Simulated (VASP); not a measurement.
# Rb2ScAuI6 (Fm-3m) in VASP: single point with PBEsol

Aim: the single point of Rb2ScAuI6 with PBEsol.

All numbers are computed with VASP 6.6.1; they aren't measurements. Logs are shortened: lines on timing, memory, paths and dates and some standing lists are left out, and cuts for length are marked.

## 1. The cell of the first run

Symmetry: Fm-3m, No. 225, cubic system. The conventional cell has a = 11.582 Å, b = 11.582 Å, c = 11.582 Å, α = 90.00°, β = 90.00°, γ = 90.00°. Rb (site symmetry -43m) has 12 I at 4.09 Å and 4 Sc at 5.02 Å and 4 Au at 5.02 Å within 5.4 Å. Within 3.8 Å of Sc (site symmetry m-3m) lie 6 I at 2.86 Å. Au (site symmetry m-3m) has 6 I at 2.93 Å within 3.9 Å. I (site symmetry 4mm) has 1 Sc at 2.86 Å and 1 Au at 2.93 Å within 3.8 Å.

## 2. Single point, PBEsol

File INCAR:

```
SYSTEM = Rb2ScAuI6
PREC = Accurate
ENCUT = 520
EDIFF = 1E-7
ISMEAR = 0
SIGMA = 0.05
LREAL = .False.
LASPH = .True.
NELM = 100
ALGO = Normal
ISIF = 2
LWAVE = .False.
LCHARG = .False.
GGA = PS
NBANDS = 52
```

File KPOINTS:

```
regular mesh
0
Gamma
  4 4 4
  0 0 0
```

File POSCAR:

```
Rb2ScAuI6
1.0
    0.0000000000      5.7909927864      5.7909927864
    5.7909927864      0.0000000000      5.7909927864
    5.7909927864      5.7909927864      0.0000000000
Rb Sc Au I
2 1 1 6
Direct
    0.7500000000      0.7500000000      0.7500000000
    0.2500000000      0.2500000000      0.2500000000
    0.0000000000      0.0000000000      0.0000000000
    0.5000000000      0.5000000000      0.5000000000
    0.7528019697      0.2471980303      0.2471980303
    0.2471980303      0.2471980303      0.7528019697
    0.2471980303      0.7528019697      0.7528019697
    0.2471980303      0.7528019697      0.2471980303
    0.7528019697      0.2471980303      0.7528019697
    0.7528019697      0.7528019697      0.2471980303
```

Potentials or basis: VASP PAW PBE potentials, release 64 (Rb_sv, Sc_sv, Au, I).

On the command line:

```bash
$ cat potpaw_PBE.64/Rb_sv/POTCAR potpaw_PBE.64/Sc_sv/POTCAR potpaw_PBE.64/Au/POTCAR potpaw_PBE.64/I/POTCAR > POTCAR
$ mpirun -np 1 vasp_std > vasp.out
```

OUTCAR:

```text
SYSTEM = Rb2ScAuI6
   PREC = Accurate
   ENCUT = 520
   EDIFF = 1E-7
   ISMEAR = 0
   LREAL = .False.
   LASPH = .True.
   NELM = 100
   ISIF = 2
   GGA = PS

 ion  position               nearest neighbor table
   1  0.750  0.750  0.750-   7 4.09   9 4.09  10 4.09   5 4.09   8 4.09  10 4.09   5 4.09   6 4.09
                             9 4.09   6 4.09   7 4.09   8 4.09   2 5.79   2 5.79   2 5.79   2 5.79
   2  0.250  0.250  0.250-   5 4.09   9 4.09  10 4.09   7 4.09   8 4.09  10 4.09   6 4.09   7 4.09
                             9 4.09   5 4.09   6 4.09   8 4.09   1 5.79   1 5.79   1 5.79   1 5.79
   3  0.000  0.000  0.000-   5 2.86   6 2.86   7 2.86   8 2.86   9 2.86  10 2.86
   4  0.500  0.500  0.500-   5 2.93   6 2.93   7 2.93   8 2.93   9 2.93  10 2.93
   5  0.753  0.247  0.247-   3 2.86   4 2.93   2 4.09   1 4.09   1 4.09   2 4.09
   6  0.247  0.247  0.753-   3 2.86   4 2.93   2 4.09   1 4.09   1 4.09   2 4.09
   7  0.247  0.753  0.753-   3 2.86   4 2.93   1 4.09   1 4.09   2 4.09   2 4.09
   8  0.247  0.753  0.247-   3 2.86   4 2.93   2 4.09   1 4.09   1 4.09   2 4.09
   9  0.753  0.247  0.753-   3 2.86   4 2.93   1 4.09   1 4.09   2 4.09   2 4.09
  10  0.753  0.753  0.247-   3 2.86   4 2.93   1 4.09   1 4.09   2 4.09   2 4.09

  LATTYP: Found a face centered cubic cell.
 ALAT       =    11.5819855728

  Lattice vectors:

 A1 = (   0.0000000000,   5.7909927864,   5.7909927864)
 A2 = (   5.7909927864,   0.0000000000,   5.7909927864)
 A3 = (   5.7909927864,   5.7909927864,   0.0000000000)

Analysis of symmetry for initial positions (statically):
=====================================================================
 Subroutine PRICEL returns:
 Original cell was already a primitive cell.

 Routine SETGRP: Setting up the symmetry group for a
 face centered cubic supercell.

 Subroutine GETGRP returns: Found 48 space group operations
 (whereof 48 operations were pure point group operations)
 out of a pool of 48 trial point group operations.

The static configuration has the point symmetry O_h .

Analysis of symmetry for dynamics (positions and initial velocities):
=====================================================================
 Subroutine PRICEL returns:
 Original cell was already a primitive cell.

 Routine SETGRP: Setting up the symmetry group for a
 face centered cubic supercell.

 Subroutine GETGRP returns: Found 48 space group operations
 (whereof 48 operations were pure point group operations)
[... 109 lines left out ...]
   POTIM  = 0.5000    time-step for ionic-motion
   TEBEG  =    0.0;   TEEND  =   0.0 temperature during run
   PSTRESS=    0.0 pullay stress
   NELECT =      82.0000    total number of electrons
   NUPDOWN=      -1.0000    fix difference up-down
   EMIN   =  10.00;   EMAX   =-10.00  energy-range for DOS
   EFERMI =   0.00;   METHOD = LEGACY
   ISMEAR =     0;   SIGMA  =   0.05  broadening in eV -4-tet -1-fermi 0-gaus
   EFERMI_NEDOS =   21; number of points for ismear=-14 and -15
   IALGO  =     38    algorithm
   IMIX   =      4    mixing-type and parameters
     AMIX     =   0.40;   BMIX     =  1.00
     AMIX_MAG =   1.60;   BMIX_MAG =  1.00
  volume/ion in A,a.u.               =      38.84       262.11
  Fermi-wavevector in a.u.,A,eV,Ry     =   0.974802  1.842109 12.928787  0.950239
  Thomas-Fermi vector in A             =   2.105291
   LORBIT       =      0    0 simple, 1 ext, 2 COOP (PROOUT), +10 PAW based schemes
   GGA     = PS    functional components
   LHFCALC =     F    Hartree Fock is set to
   AEXX    =    0.0000 exact exchange contribution
   IVDW    =     0    specifies the selected vdW correction
   LEPSILON=     F    determine dielectric tensor
   LRPA    =     F    only Hartree local field effects (RPA)
 non-spin polarized calculation
 Gauss-broadening in eV      SIGMA  =   0.05
  energy-cutoff  :      520.00
  volume of cell :      388.41
 maximum number of plane-waves:     10484
 NGX is ok and might be reduce to    64
   NGX = 31   NGY = 31   NGZ = 31

 number of electron      81.9999993 magnetization

 Free energy of the ion-electron system (eV)
  ---------------------------------------------------
  ext. energy  EPLUGINS =         0.00000000
  ---------------------------------------------------
  free energy    TOTEN  =       -33.16760791 eV

  energy without entropy =      -33.16760791  energy(sigma->0) =      -33.16760791

 E-fermi :   2.5135     XC(G=0):  -8.2414

 val. band max:        2.2878385155   @ k =   0.5000   0.0000   0.0000
 cond. band min:       3.2677761800   @ k =   0.0000   0.0000   0.0000
 fundamental gap:      0.9799376645
 Fermi energy:         2.5134934733

 k-point     1 :       0.0000    0.0000    0.0000
  band No.  band energies     occupation
      1     -47.3718      2.00000
      2     -26.0806      2.00000
      3     -26.0806      2.00000
      4     -26.0806      2.00000
      5     -24.1439      2.00000
      6     -24.1433      2.00000
[... 429 lines left out ...]
     51       7.7349      0.00000
     52       8.0204      0.00000

------------------------ aborting loop because EDIFF is reached ----------------------------------------

  FORCE on cell =-STRESS in cart. coord.  units (eV):
  Direction    XX          YY          ZZ          XY          YZ          ZX
  --------------------------------------------------------------------------------------
  -------------------------------------------------------------------------------------
  Total        0.0597975      0.0597975      0.0597975      0.0000000      0.0000000     -0.0000000
  in kB        0.2466633      0.2466633      0.2466633      0.0000000      0.0000000     -0.0000000
  external PRESSURE =       0.2466633 kB  Pullay stress =       0.0000000 kB

 VOLUME and BASIS-vectors are now :
 -----------------------------------------------------------------------------
  energy-cutoff  :      520.00
  volume of cell :      388.41
      direct lattice vectors                 reciprocal lattice vectors
     0.000000000  5.790992786  5.790992786    -0.086340981  0.086340981  0.086340981
     5.790992786  0.000000000  5.790992786     0.086340981 -0.086340981  0.086340981
     5.790992786  5.790992786  0.000000000     0.086340981  0.086340981 -0.086340981

 POSITION                                       TOTAL-FORCE (eV/Angst)
 -----------------------------------------------------------------------------------
      8.68649      8.68649      8.68649        -0.000000     -0.000000      0.000000
      2.89550      2.89550      2.89550         0.000000     -0.000000      0.000000
      0.00000      0.00000      0.00000        -0.000000     -0.000000      0.000000
      5.79099      5.79099      5.79099        -0.000000     -0.000000      0.000000
      2.86304      5.79099      5.79099         0.017639     -0.000000      0.000000
      5.79099      5.79099      2.86304        -0.000000     -0.000000      0.017639
      8.71894      5.79099      5.79099        -0.017639     -0.000000      0.000000
      5.79099      2.86304      5.79099        -0.000000      0.017639      0.000000
      5.79099      8.71894      5.79099        -0.000000     -0.017639      0.000000
      5.79099      5.79099      8.71894        -0.000000     -0.000000     -0.017639
 -----------------------------------------------------------------------------------
    total drift:                                0.000000      0.000000      0.000000

  FREE ENERGIE OF THE ION-ELECTRON SYSTEM (eV)
  ---------------------------------------------------
  free  energy   TOTEN  =       -33.1676079143 eV

  energy  without entropy=      -33.1676079143  energy(sigma->0) =      -33.16760791
```

stdout:

```text
POSCAR found type information on POSCAR RbScAuI
 POSCAR found :  4 types and      10 ions
 scaLAPACK will be used
 -----------------------------------------------------------------------------
|                                                                             |
|                                                                             |
|     You enforced a specific xc type in the INCAR file but a different       |
|     I HOPE YOU KNOW WHAT YOU ARE DOING!                                     |
|                                                                             |
 -----------------------------------------------------------------------------

 LDA part: xc-table for (Slater+PW92), standard interpolation
 POSCAR, INCAR and KPOINTS ok, starting setup
 FFT: planning ... GRIDC
 FFT: planning ... GRID_SOFT
 FFT: planning ... GRID
 WAVECAR not read
 entering main loop
```

It took 10 min on 1 thread of Intel Xeon 8259CL, shared host; peak memory 0.7 GiB.

What came out:

```yaml
Free_energy: -33.1676 eV
Pressure: 0.0 GPa
Largest_force: 0.018 eV/Å
Band_gap_on_the_k_mesh: 0.98 eV (least direct gap 1.43 eV)
```

Forces on the atoms (eV/Å):
```
Rb   0.000  0.000  0.000
Rb   0.000  0.000  0.000
Sc   0.000  0.000  0.000
Au   0.000  0.000  0.000
I    0.018  0.000  0.000
I    0.000  0.000  0.018
I   -0.018  0.000  0.000
I    0.000  0.018  0.000
I    0.000 -0.018  0.000
I    0.000  0.000 -0.018
```

Caveat: the PAW data sets were made with another functional, which shifts forces and pressure a little; spin-orbit coupling is left out, which moves the levels of the heavy elements.
